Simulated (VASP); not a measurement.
# MoRuC2: structure and properties in VASP

Wanted: the relaxed cell of MoRuC2 and its properties. The steps: rough relaxation of the start cell, relaxing cell and atoms (TPSS + D3(BJ)), single point with fields (TPSS + D3(BJ)), band structure (TPSS + D3(BJ)), density of states (TPSS + D3(BJ)) and vibrations at Γ (TPSS + D3(BJ)). The cell is invented: it takes the structure of a Materials Project entry for MoWC2 (space group 25 there), with some of its atoms replaced by other elements, volume scaled by an estimate. It may not be a known or stable phase. The atoms of the start are displaced at random from the sites of a Pmm2 cell.

Program: VASP 6.6.1. Level of theory: TPSS with D3(BJ); plane waves and PAW (Ru_pv, Mo_sv, C); invented cell. Results are calculated unless marked as measured.

## Step 1: Set-up

Before any relaxation, the start is as follows. Symmetry: P1, No. 1, triclinic system. Conventional cell: a = 2.641 Å, b = 2.718 Å, c = 4.709 Å, α = 90.00°, β = 90.00°, γ = 90.00°. Nearest to Ru lie 6 C at 2.01 to 2.08 Å. Nearest to Mo lie 6 C at 2.01 to 2.09 Å. C has 4 Mo at 2.01 to 2.09 Å and 2 Ru at 2.04 to 2.07 Å nearest. Nearest to C lie 4 Ru at 2.01 to 2.08 Å and 2 Mo at 2.03 to 2.07 Å. It derives from MoWC2. it takes the structure of a Materials Project entry for MoWC2 (space group 25 there), with some of its atoms replaced by other elements, volume scaled by an estimate. Farther neighbours are not listed.

## Step 2: Rough relaxation of the start cell

The start is only an estimate, so a cheap relaxation brings it near a minimum before any careful run. TPSS is an older meta-GGA. A dispersion term adds the long-range attraction that semilocal functionals lack. D3 with Becke-Johnson damping keeps a finite attraction at short range.

The input, INCAR:

```
SYSTEM = MoRuC2
PREC = Normal
ENCUT = 520
EDIFF = 1E-05
NELM = 60
ISMEAR = -1
SIGMA = 0.05
LREAL = .FALSE.
ALGO = Normal
METAGGA = TPSS
IVDW = 12
LASPH = .TRUE.
NBANDS = 24
LORBIT = 11
LWAVE = .FALSE.
LCHARG = .FALSE.
KPAR = 2
IBRION = 2
NSW = 40
ISIF = 3
EDIFFG = -0.04
```

The input, POSCAR:

```
MoRuC2
1.0
    2.6405440000      0.0000000000      0.0000000000
    0.0000000000      2.7176130000      0.0000000000
    0.0000000000      0.0000000000      4.7091980000
Ru Mo C
1 1 2
Direct
    0.4967110000      0.0096750000      0.6669110000
    0.4920910000      0.5056580000      0.1690730000
    0.0066820000     -0.0018100000      1.0017040000
    0.0024540000      0.4969020000      0.5022470000
```

The input, KPOINTS:

```
Automatic mesh
0
Gamma
6 6 4
0 0 0
```

PAW data sets: Ru_pv, Mo_sv and C (PBE family, release 64).

On the command line:

```console
> mpirun -np 2 vasp_std
```

Log:

```text
[banner, memory and clock lines left out]
running    2 mpi-ranks, on    1 nodes
 distrk:  each k-point on    1 cores,    2 groups
 distr:  one band on    1 cores,    1 groups

 POSCAR found type information on POSCAR RuMoC
 POSCAR found :  3 types and       4 ions
|                                                                             |
|               ----> ADVICE to this user running VASP <----                  |
|                                                                             |
|     You enforced a specific xc type in the INCAR file but a different       |
|     [... a line on the potential file left out ...]
|     I HOPE YOU KNOW WHAT YOU ARE DOING!                                     |
|                                                                             |

 LDA part: xc-table for (None), standard interpolation
 POSCAR, INCAR and KPOINTS ok, starting setup
 FFT: planning ... GRIDC
 FFT: planning ... GRID_SOFT
 FFT: planning ... GRID
 WAVECAR not read
 entering main loop
       N       E                     dE             d eps       ncg     rms          rms(c)
DAV:   1     0.506084122124E+03    0.50608E+03   -0.23625E+04  4056   0.194E+03
DAV:   2     0.658730117108E+02   -0.44021E+03   -0.42238E+03  4512   0.615E+02
DAV:   3     0.365018642552E+02   -0.29371E+02   -0.28779E+02  5328   0.180E+02
DAV:   4     0.357090620823E+02   -0.79280E+00   -0.78946E+00  4680   0.327E+01
DAV:   5     0.356783033060E+02   -0.30759E-01   -0.30744E-01  5752   0.683E+00    0.915E+01
DAV:   6    -0.601903550215E+02   -0.95869E+02   -0.59109E+02  4096   0.274E+02    0.242E+01
DAV:   7    -0.591905966894E+02    0.99976E+00   -0.76149E+01  4280   0.756E+01    0.146E+01
DAV:   8    -0.560661973426E+02    0.31244E+01   -0.18661E+01  4544   0.319E+01    0.432E+00
DAV:   9    -0.561478452778E+02   -0.81648E-01   -0.55667E-01  3720   0.544E+00    0.253E+00
DAV:  10    -0.561320999202E+02    0.15745E-01   -0.98016E-02  4520   0.287E+00    0.982E-01
DAV:  11    -0.561314151938E+02    0.68473E-03   -0.17584E-02  4344   0.126E+00    0.705E-01
DAV:  12    -0.561311028630E+02    0.31233E-03   -0.32103E-03  4088   0.535E-01    0.269E-01
DAV:  13    -0.561308990714E+02    0.20379E-03   -0.64209E-04  4368   0.205E-01    0.713E-02
DAV:  14    -0.561308953995E+02    0.36719E-05   -0.36414E-05  4112   0.470E-02
   1 F= -.59080475E+02 E0= -.59074289E+02  d E =-.590805E+02
 curvature:   0.00 expect dE= 0.000E+00 dE for cont linesearch  0.000E+00
 trial: gam= 0.00000 g(F)=  0.238E+00 g(S)=  0.103E+02 ort = 0.000E+00 (trialstep = 0.100E+01)
 search vector abs. value=  0.105E+02
 bond charge predicted
       N       E                     dE             d eps       ncg     rms          rms(c)
DAV:   1    -0.215602125828E+03   -0.15947E+03   -0.31808E+03  3656   0.575E+02    0.306E+02
DAV:   2    -0.895716843231E+02    0.12603E+03   -0.11234E+03  4824   0.205E+02    0.147E+02
DAV:   3    -0.512335457036E+02    0.38338E+02   -0.10924E+02  4736   0.512E+01    0.111E+02
DAV:   4    -0.554049989058E+02   -0.41715E+01   -0.23661E+01  4752   0.223E+01    0.912E+01
DAV:   5    -0.532982010976E+02    0.21068E+01   -0.88291E+00  4712   0.153E+01    0.833E+01
DAV:   6    -0.539382761866E+02   -0.64008E+00   -0.14428E+01  4720   0.204E+01    0.182E+01
DAV:   7    -0.528997417732E+02    0.10385E+01   -0.34645E+00  4496   0.109E+01    0.352E+00
DAV:   8    -0.530456375043E+02   -0.14590E+00   -0.19162E-01  4992   0.295E+00    0.499E+00
DAV:   9    -0.530163108664E+02    0.29327E-01   -0.52820E-02  4664   0.122E+00    0.278E+00
DAV:  10    -0.530132147367E+02    0.30961E-02   -0.15282E-02  4888   0.687E-01    0.106E+00
DAV:  11    -0.530117027535E+02    0.15120E-02   -0.50251E-03  4800   0.389E-01    0.247E-01
DAV:  12    -0.530113459411E+02    0.35681E-03   -0.27486E-03  4616   0.282E-01    0.900E-02
DAV:  13    -0.530114329210E+02   -0.86980E-04   -0.13582E-04  4136   0.719E-02    0.354E-02
DAV:  14    -0.530114328225E+02    0.98521E-07   -0.75031E-06  1976   0.187E-02
   2 F= -.54709120E+02 E0= -.54694389E+02  d E =0.437136E+01
[...]
3 F= -.60282412E+02 E0= -.60273985E+02  d E =-.120194E+01
[...]
4 F= -.60306240E+02 E0= -.60298170E+02  d E =-.122577E+01
[...]
5 F= -.60307155E+02 E0= -.60299170E+02  d E =-.122668E+01
[...]
6 F= -.60318098E+02 E0= -.60311065E+02  d E =-.109436E-01
[...]
7 F= -.60318107E+02 E0= -.60311064E+02  d E =-.109519E-01
[...]
8 F= -.60319074E+02 E0= -.60312094E+02  d E =-.967241E-03
 trial-energy change:   -0.000967  1 .order   -0.001048   -0.002794    0.000697
 step:   0.6572(harm=  0.6777)  dis= 0.00597  next Energy=   -60.319153 (dE=-0.105E-02)
 bond charge predicted
       N       E                     dE             d eps       ncg     rms          rms(c)
DAV:   1    -0.577928102593E+02    0.18011E-03   -0.20615E-02  3648   0.144E+00    0.102E-01
DAV:   2    -0.577927253273E+02    0.84932E-04   -0.74732E-04  4640   0.248E-01    0.428E-02
DAV:   3    -0.577927031065E+02    0.22221E-04   -0.10161E-04  3856   0.771E-02    0.266E-02
DAV:   4    -0.577926981812E+02    0.49253E-05   -0.75246E-05  3712   0.643E-02
   9 F= -.60319150E+02 E0= -.60312129E+02  d E =-.104350E-02
 curvature:  -0.39 expect dE=-0.267E-04 dE for cont linesearch -0.319E-06
 trial: gam= 0.04091 g(F)=  0.172E-04 g(S)=  0.517E-04 ort =-0.561E-04 (trialstep = 0.809E+00)
 search vector abs. value=  0.707E-04
 reached required accuracy - stopping structural energy minimisation
```

Wall time 5.8 min (2 MPI ranks of Intel Xeon Platinum 8488C (Sapphire Rapids), shared host); peak memory 0.38 GiB; 11 min of CPU time.

Lines that name or quote the potential files are left out of all logs, and their timing lines are given in words.

Parts of OUTCAR (step 2):

```text
ion  position               nearest neighbor table
   1  0.497  0.010  0.667-   4 2.01   4 2.03   3 2.04   4 2.06   3 2.07   4 2.08   2 2.70   2 2.72
                             2 2.72   2 2.73
   2  0.492  0.506  0.169-   3 2.01   4 2.03   3 2.04   3 2.06   4 2.07   3 2.09   1 2.70   1 2.72
                             1 2.72   1 2.73
   3  0.007  0.998  0.002-   2 2.01   1 2.04   2 2.04   2 2.06   1 2.07   2 2.09
   4  0.002  0.497  0.502-   1 2.01   2 2.03   1 2.03   1 2.06   2 2.07   1 2.08

  LATTYP: Found a simple orthorhombic cell.
 ALAT       =     2.6405440000
 B/A-ratio  =     1.0291867888
 C/A-ratio  =     1.7834196287

 Subroutine GETGRP returns: Found  1 space group operations
 (whereof  1 operations were pure point group operations)

The static configuration has the point symmetry C_1 .

 Found     76 irreducible k-points:

   k-points           NKPTS =     76   k-points in BZ     NKDIM =     76   number of bands    NBANDS=     24

   dimension x,y,z NGX =    16 NGY =   16 NGZ =   28
   dimension x,y,z NGXF=    32 NGYF=   32 NGZF=   56

   ENCUT  =  520.0 eV  38.22 Ry    6.18 a.u.   4.91  5.05  8.76*2*pi/ulx,y,z

   NELECT =      36.0000    total number of electrons

 k-points in reciprocal lattice and weights: Automatic mesh
   0.00000000  0.00000000  0.00000000       0.007
   0.16666667  0.00000000  0.00000000       0.014
   0.33333333  0.00000000  0.00000000       0.014
   0.50000000  0.00000000  0.00000000       0.007
   0.00000000  0.16666667  0.00000000       0.014
   0.16666667  0.16666667  0.00000000       0.014
   0.16666667 -0.16666667  0.00000000       0.014
   0.33333333  0.16666667  0.00000000       0.014
   0.33333333 -0.16666667  0.00000000       0.014
[...]
0.33333333  0.50000000  0.50000000       0.014
   0.50000000  0.50000000  0.50000000       0.007

 Edisp (eV)   -2.52608

 average (electrostatic) potential at core
       1 -69.3561       2 -70.6495       3 -42.6871       4 -43.2613

 E-fermi :  13.0217

 k-point     1 :       0.0000    0.0000    0.0000
  band No.  band energies     occupation
    ...
     14       8.2740      2.00000
     15       8.5482      2.00000
     16      11.5727      2.00000
     17      11.6688      2.00000
     18      12.3953      1.99999
     19      13.2482      0.02132
     20      14.4720      0.00000
     21      14.4740      0.00000
     22      15.2235      0.00000
     23      17.3879      0.00000
    ...

 k-point     2 :       0.1667    0.0000    0.0000
  band No.  band energies     occupation
    ...
     15       9.5454      2.00000
     16       9.8719      2.00000
     17      11.9319      2.00000
     18      12.1847      2.00000
     19      12.2260      2.00000
     20      14.2943      0.00000
     21      14.7716      0.00000
     22      15.6159      0.00000
     23      17.5133      0.00000
     24      17.9398      0.00000

 k-point     3 :       0.3333    0.0000    0.0000
  band No.  band energies     occupation
    ...
     15       9.1833      2.00000
     16      10.7078      2.00000
     17      10.8536      2.00000
     18      11.5319      2.00000
     19      12.8754      1.89820
     20      14.5052      0.00000
     21      14.7950      0.00000
     22      16.4498      0.00000
     23      16.5608      0.00000
     24      17.9272      0.00000

 Edisp (eV)   -2.52645

  Total      -0.05374    -0.03055    -0.02072    -0.00271    -0.00212    -0.00273
  in kB      -2.19223    -1.24601    -0.84537    -0.11041    -0.08633    -0.11146
  external pressure =       -1.43 kB  Pullay stress =        0.00 kB

  energy-cutoff  :      520.00
  volume of cell :       39.28
      direct lattice vectors                 reciprocal lattice vectors
     2.784951670  0.000068728  0.000415252     0.359072667 -0.000008677 -0.000053600
     0.000069013  2.855766710  0.000045169    -0.000008641  0.350168660 -0.000004334
     0.000737215  0.000061148  4.938701370    -0.000030191 -0.000003202  0.202482383

 POSITION                                       TOTAL-FORCE (eV/Angst)
 -----------------------------------------------------------------------------------
      1.39117      0.00738      3.29761         0.001353      0.003732     -0.005922
      1.39159      1.43519      0.81864        -0.002847      0.002942     -0.008885
      2.78440      0.00747      0.04200        -0.005041     -0.002137      0.005532
      2.78301      1.43579      2.46059         0.006535     -0.004537      0.009275
 -----------------------------------------------------------------------------------
    total drift:                                0.000114     -0.000312     -0.000483

  FREE ENERGIE OF THE ION-ELECTRON SYSTEM (eV)
  ---------------------------------------------------
  free  energy   TOTEN  =       -60.3191501380 eV

  energy  without entropy=      -60.3051072973  energy(sigma->0) =      -60.31212872

 reached required accuracy - stopping structural energy minimisation

 total charge
# of ion       s       p       d       tot
------------------------------------------
    1        0.338   6.363   6.019  12.720
    2        2.324   6.285   4.084  12.693
    3        0.899   1.520   0.000   2.419
    4        0.895   1.462   0.000   2.357
--------------------------------------------------
tot          4.455  15.630  10.103  30.188

[... 3 further parts left out ...]
```

CONTCAR:

```
MoRuC2
   1.00000000000000
     2.7849516696870809    0.0000687275044921    0.0004152520776787
     0.0000690132329381    2.8557667097010682    0.0000451691949531
     0.0007372152675981    0.0000611478175116    4.9387013704461120
  Ru              Mo              C
     1     1     2
Direct
     0.4993529642976174    0.0025589512112293    0.6676656568148094
     0.4996243108703630    0.5025415653771849    0.1657126937214742
     0.9998012704913876    0.0025912974162331    0.0084201464256144
     0.9991594543406301    0.5027331859953506    0.4981365030380920
```

The k-mesh is coarse for a metal. This relaxation is a rough one on cheap settings, only to bring the start near its minimum. The PAW data sets were made with PBE, which is usual practice but a small mismatch for other functionals. After so large a change of volume the plane waves of the start cell no longer fit, so the final stress carries a basis-set error. Dispersion corrections of this kind ignore metallic screening and tend to overbind metals.

The steps of the relaxation:

| step | energy less that of the first step (eV) | largest force (eV/Å) | pressure (GPa) | volume (Å³) |
| --- | --- | --- | --- | --- |
| 1 | 0.0000 | 1.3814 | 79.45 | 33.79 |
| 2 | 4.3714 | 0.5468 | -60.48 | 58.68 |
| 3 | -1.2019 | 0.4919 | -8.39 | 40.10 |
| 4 | -1.2258 | 0.4848 | -1.64 | 39.37 |
| 5 | -1.2267 | 0.4836 | 0.08 | 39.19 |
| 6 | -1.2376 | 0.1073 | 0.08 | 39.26 |
| 7 | -1.2376 | 0.1157 | 0.06 | 39.26 |
| 8 | -1.2386 | 0.0277 | -0.34 | 39.28 |
| 9 | -1.2387 | 0.0122 | -0.14 | 39.28 |

| cell as run | before | after | change |
| --- | --- | --- | --- |
| a (Å) | 2.641 | 2.785 | +5.5 % |
| b (Å) | 2.718 | 2.856 | +5.1 % |
| c (Å) | 4.709 | 4.939 | +4.9 % |
| β (°) | 90.00 | 89.98 | -0.0 % |
| volume (Å³/atom) | 8.45 | 9.82 | +16.2 % |

The atoms that moved most (Å, as changes of fractional coordinates times the final cell):

| atom | dx | dy | dz | length |
| --- | --- | --- | --- | --- |
| C3 | -0.019 | 0.013 | 0.033 | 0.040 |
| Mo2 | 0.021 | -0.009 | -0.017 | 0.028 |
| C4 | -0.009 | 0.017 | -0.020 | 0.028 |
| Ru1 | 0.007 | -0.020 | 0.004 | 0.022 |

Final coordinates:

```
Ru Mo C
1.0
     2.78495    0.00007    0.00042
     0.00007    2.85577    0.00005
     0.00074    0.00006    4.93870
Ru Mo C
1 1 2
Direct
  0.49935 0.00256 0.66767
  0.49962 0.50254 0.16571
  0.99980 0.00259 0.00842
  0.99916 0.50273 0.49814
```

Numbers from this step:

```
electrons                       : 36
bands                           : 24
irreducible k-points            : 76
symmetry operations             : 1
free energy (TOTEN)             : -60.3192 eV
energy at zero smearing         : -60.3121 eV
Fermi energy                    : 13.02 eV
pressure                        : -0.1428 GPa
metallic                        : yes
SCF cycles over all ionic steps : 73
```

It ends with a largest force of 0.012 eV/Å and a pressure of -0.14 GPa.

(Part 1 of 4 ends here.)

[Lines on the potential files, build, host, timing and source positions are cut from VASP's logs without a mark.]

[Logs are printed without paths, hosts, clocks, repeated set-up lines and the standing remarks that a program may print on its own settings, such as how far it seeks lower states.]

[Hosts, paths, dates, database ids (printed as entryN), source tags and the programs' standing remarks are cut or masked in the printed files.]

[A measured line is paired with the nearest computed mode of its activity, which favours agreement.]

[In band tables of VASP the shares of atoms and orbitals are scaled to a sum of 1 inside the atoms' spheres.]
